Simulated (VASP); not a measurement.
# HfN: which input changes matter, part 2 of 3

Which changes to a sound input spoil a run on HfN, which are harmless, and which give a warning? All runs use LDA. The start is a cell from a database of measured crystal structures.

VASP 6.6.1; LDA; plane waves and PAW (Hf_pv, N).

Still holding for the runs below: This run has no spin polarisation. Its electron count is odd, so without a moment it is a metal by construction. The k-mesh is coarse for a metal.

So far. Step 2 (Reference run): The pressure is -15.67 GPa and the largest force 0.000 eV/Å, so the cell is not at a minimum at these settings. Step 3 (Total energy, forces and stress (LDA), changed input): Energy and pressure equal those of the reference run, within 0.01 meV an atom and 0.01 GPa.

## 5. Total energy, forces and stress (LDA), changed input, try 2

A single point gives energy, forces and stress at these settings. Some settings are moved from the usual, to see what they do.

INCAR reads:

```
SYSTEM = HfN
PREC = Accurate
ENCUT = 520
EDIFF = 1E-06
NELM = 100
ISMEAR = -5
SIGMA = 0.3
LREAL = .FALSE.
ALGO = Fast
GGA = CA
NBANDS = 13
LASPH = .TRUE.
LORBIT = 11
LWAVE = .FALSE.
LCHARG = .FALSE.
KPAR = 2
ISIF = 2
KSPACING = 0.4
```

POSCAR reads:

```
HfN
1.0
    0.0000000000      2.2750000000      2.2750000000
    2.2750000000      0.0000000000      2.2750000000
    2.2750000000      2.2750000000      0.0000000000
Hf N
1 1
Direct
    0.0000000000      0.0000000000      0.0000000000
    0.5000000000      0.5000000000      0.5000000000
```

The projector-augmented-wave data sets are Hf_pv and N (LDA family, release 64).

Command:

```sh
$ mpirun -np 2 vasp_std
```

The log of the run:

```text
[banner, memory and clock lines left out]
running    2 mpi-ranks, on    1 nodes
 distrk:  each k-point on    1 cores,    2 groups
 distr:  one band on    1 cores,    1 groups

 POSCAR found type information on POSCAR HfN
 POSCAR found :  2 types and       2 ions
 LDA part: xc-table for (Slater(with rela. corr.)+CA(PZ))
 , standard interpolation
 INCAR ok, starting setup
 POSCAR ok, starting setup
 FFT: planning ... GRIDC
 FFT: planning ... GRID_SOFT
 FFT: planning ... GRID
 WAVECAR not read
 entering main loop
       N       E                     dE             d eps       ncg     rms          rms(c)
DAV:   1     0.381126318084E+02    0.38113E+02   -0.81156E+03   416   0.108E+03
DAV:   2    -0.249004310926E+02   -0.63013E+02   -0.59005E+02   594   0.230E+02
DAV:   3    -0.268112165763E+02   -0.19108E+01   -0.18979E+01   489   0.328E+01
DAV:   4    -0.268189951302E+02   -0.77786E-02   -0.77479E-02   466   0.252E+00
DAV:   5    -0.268190560828E+02   -0.60953E-04   -0.60616E-04   474   0.187E-01    0.481E+01
RMM:   6    -0.239861107327E+02    0.28329E+01   -0.56090E+00   420   0.136E+01    0.385E+01
RMM:   7    -0.238538038030E+02    0.13231E+00   -0.42687E-01   431   0.474E+00    0.247E+01
RMM:   8    -0.238299346381E+02    0.23869E-01   -0.19283E-01   447   0.341E+00    0.524E+00
RMM:   9    -0.238209994454E+02    0.89352E-02   -0.41725E-02   448   0.158E+00    0.403E+00
RMM:  10    -0.238201711878E+02    0.82826E-03   -0.25881E-03   480   0.340E-01    0.495E-01
RMM:  11    -0.238200236501E+02    0.14754E-03   -0.37090E-04   482   0.120E-01    0.905E-02
RMM:  12    -0.238200204827E+02    0.31675E-05   -0.47613E-05   470   0.370E-02    0.584E-02
RMM:  13    -0.238200282992E+02   -0.78166E-05   -0.11078E-05   425   0.195E-02    0.252E-02
RMM:  14    -0.238200268549E+02    0.14444E-05   -0.15212E-06   337   0.642E-03    0.101E-02
RMM:  15    -0.238200258842E+02    0.97062E-06   -0.25294E-07   235   0.239E-03
   1 F= -.23820026E+02 E0= -.23820026E+02  d E =0.000000E+00
|                                                                             |
|           W    W    AA    RRRRR   N    N  II  N    N   GGGG   !!!           |
|           W    W   A  A   R    R  NN   N  II  NN   N  G    G  !!!           |
|           W    W  A    A  R    R  N N  N  II  N N  N  G       !!!           |
|           W WW W  AAAAAA  RRRRR   N  N N  II  N  N N  G  GGG   !            |
|           WW  WW  A    A  R   R   N   NN  II  N   NN  G    G                |
|           W    W  A    A  R    R  N    N  II  N    N   GGGG   !!!           |
|                                                                             |
|     Tetrahedron method does not include variations of the Fermi             |
|     occupations, so forces and stress will be inaccurate. We suggest        |
|     using a different smearing scheme ISMEAR = 1 or 2 for metals in         |
|     relaxations.                                                            |
|                                                                             |
```

The job ended after 7.6 s (2 MPI ranks of AMD EPYC 7R43, shared host; peak memory 0.18 GiB).

From OUTCAR (step 5):

```text
   k-points           NKPTS =     16   k-points in BZ     NKDIM =     16   number of bands    NBANDS=     13

   NELECT =      15.0000    total number of electrons

 E-fermi :   8.1355

 k-point     1 :       0.0000    0.0000    0.0000
  band No.  band energies     occupation
    ...
      6       5.0905      2.00000
      7       5.0905      2.00000
      8       7.6152      2.00000
      9       7.6152      1.00109
     10       7.6152      1.00109
     11       9.7915      0.00000
     12       9.8493      0.00000
     13       9.8493      0.00000

  Total       -2.3436869     -2.3436869     -2.3436869     -0.0000000     -0.0000000      0.0000000
  in kB     -159.4542035   -159.4542035   -159.4542035     -0.0000000     -0.0000000      0.0000000
  external PRESSURE =    -159.4542035 kB  Pullay stress =       0.0000000 kB

 POSITION                                       TOTAL-FORCE (eV/Angst)
 -----------------------------------------------------------------------------------
      0.00000      0.00000      0.00000        -0.000000      0.000000     -0.000000
      2.27500      2.27500      2.27500         0.000000     -0.000000      0.000000
 -----------------------------------------------------------------------------------
    total drift:                                0.000000     -0.000000     -0.000000

  FREE ENERGIE OF THE ION-ELECTRON SYSTEM (eV)
  ---------------------------------------------------
  free  energy   TOTEN  =       -23.8200258842 eV

  energy  without entropy=      -23.8200258842  energy(sigma->0) =      -23.82002588

[... 6 parts as in an earlier step ...]

[... 10 further parts left out ...]
```

The run converged; its settings lie outside those of the reference runs, so its numbers are set aside.

Against the sound run on this cell (reference run) the energy at zero smearing moves by -17.8 meV an atom and the pressure by -0.28 GPa.

Settings moved from the usual: ALGO = Fast, ISMEAR = -5, SIGMA = 0.3 and KSPACING = 0.4.

With tetrahedra SIGMA is not used. The mesh holds 16 irreducible points against 29. ALGO acts on the way to self-consistency or on speed; a fully converged result doesn't depend on them, though slow mixing can meet EDIFF with the stress still off.

## 6. Relaxing cell and atoms (LDA), changed input

Properties are meant for the cell that this level of theory prefers, so cell and atoms are relaxed first (ISIF = 3) until forces and stress are small; EDIFFG sets the threshold. Some settings are moved from the usual, to see what they do.

INCAR, as its differences from that of step 5:

```diff
@@ -5,4 +5,4 @@
 NELM = 100
-ISMEAR = -5
-SIGMA = 0.3
+ISMEAR = -1
+SIGMA = 0.05
 LREAL = .FALSE.
@@ -16,3 +16,5 @@
 KPAR = 2
-ISIF = 2
-KSPACING = 0.4
+IBRION = 2
+NSW = 60
+ISIF = 3
+EDIFFG = -0.01
```

POSCAR is that of step 5.

KPOINTS reads:

```
Automatic mesh
0
Gamma
8 8 8
0 0 0
```

Command:

```sh
$ mpirun -np 2 vasp_std
```

The log of the run:

```text
[... set-up lines as in an earlier step ...]
 entering main loop
       N       E                     dE             d eps       ncg     rms          rms(c)
[... 5 cycles as in an earlier step ...]
RMM:   6    -0.239522829438E+02    0.28386E+01   -0.57095E+00   754   0.137E+01    0.385E+01
RMM:   7    -0.238201980417E+02    0.13208E+00   -0.44071E-01   754   0.478E+00    0.247E+01
RMM:   8    -0.237991530247E+02    0.21045E-01   -0.19642E-01   754   0.343E+00    0.516E+00
RMM:   9    -0.237895714696E+02    0.95816E-02   -0.53345E-02   754   0.169E+00    0.387E+00
RMM:  10    -0.237882189702E+02    0.13525E-02   -0.35760E-03   759   0.389E-01    0.232E-01
RMM:  11    -0.237881271127E+02    0.91857E-04   -0.51931E-04   759   0.145E-01    0.693E-02
RMM:  12    -0.237881293119E+02   -0.21991E-05   -0.46559E-05   690   0.387E-02    0.125E-01
RMM:  13    -0.237881288523E+02    0.45964E-06   -0.12009E-05   631   0.182E-02    0.657E-03
RMM:  14    -0.237881288769E+02   -0.24677E-07   -0.16079E-06   533   0.629E-03
   1 F= -.23788129E+02 E0= -.23784435E+02  d E =-.237881E+02
 curvature:   0.00 expect dE= 0.000E+00 dE for cont linesearch  0.000E+00
 trial: gam= 0.00000 g(F)=  0.733E-65 g(S)=  0.383E+00 ort = 0.000E+00 (trialstep = 0.100E+01)
 search vector abs. value=  0.383E+00
 bond charge predicted
       N       E                     dE             d eps       ncg     rms          rms(c)
DAV:   1    -0.250861921454E+02   -0.12981E+01   -0.41440E+01   764   0.604E+01    0.247E+01
RMM:   2    -0.239154857409E+02    0.11707E+01   -0.14525E+00   754   0.105E+01    0.128E+01
RMM:   3    -0.235569057152E+02    0.35858E+00   -0.76320E-01   754   0.714E+00    0.536E+00
RMM:   4    -0.235547156258E+02    0.21901E-02   -0.11158E-01   754   0.289E+00    0.282E+00
RMM:   5    -0.235534472354E+02    0.12684E-02   -0.60689E-03   754   0.659E-01    0.313E-01
RMM:   6    -0.235534491539E+02   -0.19185E-05   -0.64530E-04   757   0.227E-01    0.870E-02
RMM:   7    -0.235534608745E+02   -0.11721E-04   -0.11018E-04   757   0.711E-02    0.587E-02
RMM:   8    -0.235534612865E+02   -0.41207E-06   -0.30256E-05   745   0.326E-02    0.125E-02
RMM:   9    -0.235534616786E+02   -0.39206E-06   -0.43115E-06   558   0.115E-02
   2 F= -.23553462E+02 E0= -.23549912E+02  d E =0.234667E+00
[...]
3 F= -.23855690E+02 E0= -.23852092E+02  d E =-.675615E-01
 curvature:  -0.15 expect dE=-0.980E-04 dE for cont linesearch -0.980E-04
 ZBRENT: interpolating
 opt :   0.3406  next Energy=   -23.855782 (dE=-0.677E-01)
 bond charge predicted
       N       E                     dE             d eps       ncg     rms          rms(c)
DAV:   1    -0.238559957203E+02   -0.30603E-03   -0.52372E-03   914   0.666E-01    0.292E-01
RMM:   2    -0.238558382028E+02    0.15752E-03   -0.21757E-04   754   0.126E-01    0.159E-01
RMM:   3    -0.238557900224E+02    0.48180E-04   -0.97964E-05   754   0.775E-02    0.700E-02
RMM:   4    -0.238557895789E+02    0.44355E-06   -0.20476E-05   754   0.376E-02    0.334E-02
RMM:   5    -0.238557891955E+02    0.38342E-06   -0.15595E-06   515   0.105E-02
   4 F= -.23855789E+02 E0= -.23852195E+02  d E =-.676603E-01
 curvature:  -0.14 expect dE=-0.755E-06 dE for cont linesearch -0.755E-06
 trial: gam=-0.00378 g(F)=  0.243E-60 g(S)=  0.551E-05 ort = 0.145E-02 (trialstep = 0.868E+00)
 search vector abs. value=  0.179E-09
 reached required accuracy - stopping structural energy minimisation
```

Elapsed: 25 s, on 2 MPI ranks; peak memory 0.21 GiB; 49 s of CPU time.

Parts of OUTCAR (step 6):

```text
   NELECT =      15.0000    total number of electrons

 E-fermi :   8.5159

 k-point     1 :       0.0000    0.0000    0.0000
  band No.  band energies     occupation
    ...
      6       5.5461      2.00000
      7       5.5461      2.00000
      8       8.1095      1.99941
      9       8.1095      1.99941
     10       8.1095      1.99941
     11      10.5182      0.00000
     12      10.5182      0.00000
     13      10.8753      0.00000

  Total       -0.0087278     -0.0087278     -0.0087278      0.0000000     -0.0000000      0.0000000
  in kB       -0.6288097     -0.6288097     -0.6288097      0.0000000     -0.0000000      0.0000000
  external PRESSURE =      -0.6288097 kB  Pullay stress =       0.0000000 kB

 POSITION                                       TOTAL-FORCE (eV/Angst)
 -----------------------------------------------------------------------------------
     -0.00000      2.23197      2.23197        -0.000000     -0.000000     -0.000000
      2.23197      2.23197      2.23197         0.000000      0.000000      0.000000
 -----------------------------------------------------------------------------------
    total drift:                               -0.000000     -0.000000     -0.000000

  FREE ENERGIE OF THE ION-ELECTRON SYSTEM (eV)
  ---------------------------------------------------
  free  energy   TOTEN  =       -23.8557891955 eV

  energy  without entropy=      -23.8486010776  energy(sigma->0) =      -23.85219514

 reached required accuracy - stopping structural energy minimisation

[... 7 parts as in an earlier step ...]

[... 10 further parts left out ...]
```

CONTCAR:

```
HfN
   1.00000000000000
    -0.0000000000000000    2.2319732722572287    2.2319732722572287
     2.2319732722572287    0.0000000000000000    2.2319732722572287
     2.2319732722572287    2.2319732722572287    0.0000000000000000
  Hf              N
     1     1
Direct
     1.0000000000000000    0.0000000000000000    0.0000000000000000
     0.5000000000000000    0.5000000000000000    0.5000000000000000
```

The run keeps the 48 symmetry operations of its start, so it cannot find a distortion of lower symmetry.

The steps of the relaxation:

| step | energy less that of the first step (eV) | largest force (eV/Å) | pressure (GPa) | volume (Å³) |
| --- | --- | --- | --- | --- |
| 1 | 0.0000 | 0.0000 | -15.66 | 23.55 |
| 2 | 0.2347 | 0.0000 | 44.77 | 19.84 |
| 3 | -0.0676 | 0.0000 | -0.69 | 22.28 |
| 4 | -0.0677 | 0.0000 | -0.06 | 22.24 |

| conventional cell, symmetrised | before | after | change |
| --- | --- | --- | --- |
| a (Å) | 4.550 | 4.464 | -1.9 % |
| b (Å) | 4.550 | 4.464 | -1.9 % |
| c (Å) | 4.550 | 4.464 | -1.9 % |
| volume (Å³/atom) | 11.77 | 11.12 | -5.6 % |

Final coordinates:

```xyz
2
Lattice="0.0000 2.2320 2.2320 2.2320 0.0000 2.2320 2.2320 2.2320 0.0000" Properties=species:S:1:pos:R:3 pbc="T T T"
Hf    0.0000    0.0000    0.0000
N     2.2320    2.2320    2.2320
```

This step gave:

- free energy (TOTEN): -23.86 eV
- energy at zero smearing: -23.85 eV
- Fermi energy: 8.516 eV
- pressure: -0.06288 GPa
- SCF cycles over all ionic steps: 37

It ends with forces that vanish by symmetry and a pressure of -0.06 GPa.

## 7. Relaxing cell and atoms (LDA), changed input, try 2

This run is made with a changed input; what comes of it follows.

INCAR, as its differences from that of step 6:

```diff
@@ -4,3 +4,3 @@
 EDIFF = 1E-06
-NELM = 100
+NELM = 5
 ISMEAR = -1
@@ -8,3 +8,3 @@
 LREAL = .FALSE.
-ALGO = Fast
+ALGO = Normal
 GGA = CA
@@ -17,3 +17,3 @@
 IBRION = 2
-NSW = 60
+NSW = 30
 ISIF = 3
```

POSCAR is that of step 6.

KPOINTS is that of step 6.

Command:

```sh
$ mpirun -np 2 vasp_std
```

The log of the run:

```text
[... set-up lines as in an earlier step ...]
 entering main loop
       N       E                     dE             d eps       ncg     rms          rms(c)
[... 4 cycles as in an earlier step ...]
DAV:   5    -0.267908706965E+02   -0.69677E-04   -0.69675E-04   882   0.202E-01
 -----------------------------------------------------------------------------
|                                                                             |
|           W    W    AA    RRRRR   N    N  II  N    N   GGGG   !!!           |
|           W    W   A  A   R    R  NN   N  II  NN   N  G    G  !!!           |
|           W    W  A    A  R    R  N N  N  II  N N  N  G       !!!           |
|           W WW W  AAAAAA  RRRRR   N  N N  II  N  N N  G  GGG   !            |
|           WW  WW  A    A  R   R   N   NN  II  N   NN  G    G                |
|           W    W  A    A  R    R  N    N  II  N    N   GGGG   !!!           |
|                                                                             |
|     The electronic self-consistency was not achieved in the given           |
|     number of steps (NELM). The forces and other quantities evaluated       |
|     might not be reliable so examine the results carefully. If you find     |
|     spurious results, we suggest increasing NELM, if you were close to      |
|     convergence or switching to a different ALGO or adjusting the           |
|     density mixing parameters otherwise.                                    |
|                                                                             |
 -----------------------------------------------------------------------------

   1 F= -.26790871E+02 E0= -.26786511E+02  d E =-.267909E+02
[...]
|     The electronic self-consistency was not achieved in the given           |
[... from here on, the cycles between the ionic steps are left out ...]
   2 F= -.20007379E+02 E0= -.20001413E+02  d E =0.678349E+01
[...]
|     The electronic self-consistency was not achieved in the given           |
   3 F= -.22902026E+02 E0= -.22897870E+02  d E =0.388884E+01
   4 F= -.23477240E+02 E0= -.23473351E+02  d E =0.331363E+01
   5 F= -.23638686E+02 E0= -.23634886E+02  d E =0.315218E+01
   6 F= -.23723029E+02 E0= -.23719287E+02  d E =0.306784E+01
   7 F= -.23758084E+02 E0= -.23754367E+02  d E =0.303279E+01
   8 F= -.23773745E+02 E0= -.23770040E+02  d E =0.301713E+01
   9 F= -.23781098E+02 E0= -.23777399E+02  d E =0.300977E+01
  10 F= -.23784654E+02 E0= -.23780958E+02  d E =0.300622E+01
  11 F= -.23786402E+02 E0= -.23782706E+02  d E =0.300447E+01
  12 F= -.23787268E+02 E0= -.23783573E+02  d E =0.300360E+01
  13 F= -.23787699E+02 E0= -.23784005E+02  d E =0.300317E+01
  14 F= -.23787914E+02 E0= -.23784221E+02  d E =0.300296E+01
  15 F= -.23788022E+02 E0= -.23784328E+02  d E =0.300285E+01
  16 F= -.23788075E+02 E0= -.23784382E+02  d E =0.300280E+01
  17 F= -.23788102E+02 E0= -.23784408E+02  d E =0.300277E+01
  18 F= -.23788115E+02 E0= -.23784422E+02  d E =0.300276E+01
  19 F= -.23788122E+02 E0= -.23784428E+02  d E =0.300275E+01
  20 F= -.23714690E+02 E0= -.23711168E+02  d E =0.734325E-01
  21 F= -.23855770E+02 E0= -.23852158E+02  d E =-.676475E-01
[...]
reached required accuracy - stopping structural energy minimisation
```

Wall time 65 s (2 MPI ranks); peak memory 0.22 GiB.

Parts of OUTCAR (step 7):

```text
 k-point     1 :       0.0000    0.0000    0.0000
  band No.  band energies     occupation
    ...
      6       5.5386      2.00000
      7       5.5386      2.00000
      8       8.0959      1.99942
      9       8.0959      1.99942
     10       8.0959      1.99942
     11      10.4994      0.00000
     12      10.4994      0.00000
     13      10.8538      0.00000

  Total        0.0026573      0.0026573      0.0026573      0.0000000      0.0000000      0.0000000
  in kB        0.1912274      0.1912274      0.1912274      0.0000000      0.0000000      0.0000000
  external PRESSURE =       0.1912274 kB  Pullay stress =       0.0000000 kB

 POSITION                                       TOTAL-FORCE (eV/Angst)
 -----------------------------------------------------------------------------------
      0.00000      0.00000      0.00000         0.000000      0.000000     -0.000000
      2.23283      2.23283      2.23283         0.000000      0.000000      0.000000
 -----------------------------------------------------------------------------------
    total drift:                                0.000000     -0.000000     -0.000000

  FREE ENERGIE OF THE ION-ELECTRON SYSTEM (eV)
  ---------------------------------------------------
  free  energy   TOTEN  =       -23.8557697379 eV

  energy  without entropy=      -23.8485468161  energy(sigma->0) =      -23.85215828

[... 8 parts as in an earlier step ...]

[... 12 further parts left out ...]
[key lines of the parts left out:]
E-fermi :   8.5027
```

CONTCAR:

```
HfN
   1.00000000000000
    -0.0000000000000000    2.2328311332404485    2.2328311332404485
     2.2328311332404485    0.0000000000000000    2.2328311332404485
     2.2328311332404485    2.2328311332404485    0.0000000000000000
  Hf              N
     1     1
Direct
     0.0000000000000000    0.0000000000000000    0.0000000000000000
     0.5000000000000000    0.5000000000000000    0.5000000000000000
```

EDIFF was not reached within NELM cycles, so the run counts as unconverged.

The fault in the input: too few electronic steps (NELM = "5"). Raise NELM, or leave it at its default of 60.

[end of part 2 of 3]

[Lines on the potential files, build, host, timing and source positions are cut from VASP's logs without a mark.]

[Logs are printed without paths, hosts, clocks, repeated set-up lines and the standing remarks that a program may print on its own settings, such as how far it seeks lower states.]

[Hosts, paths, dates, database ids (printed as entryN), source tags and the programs' standing remarks are cut or masked in the printed files.]

[A measured line is paired with the nearest computed mode of its activity, which favours agreement.]

[In band tables of VASP the shares of atoms and orbitals are scaled to a sum of 1 inside the atoms' spheres.]
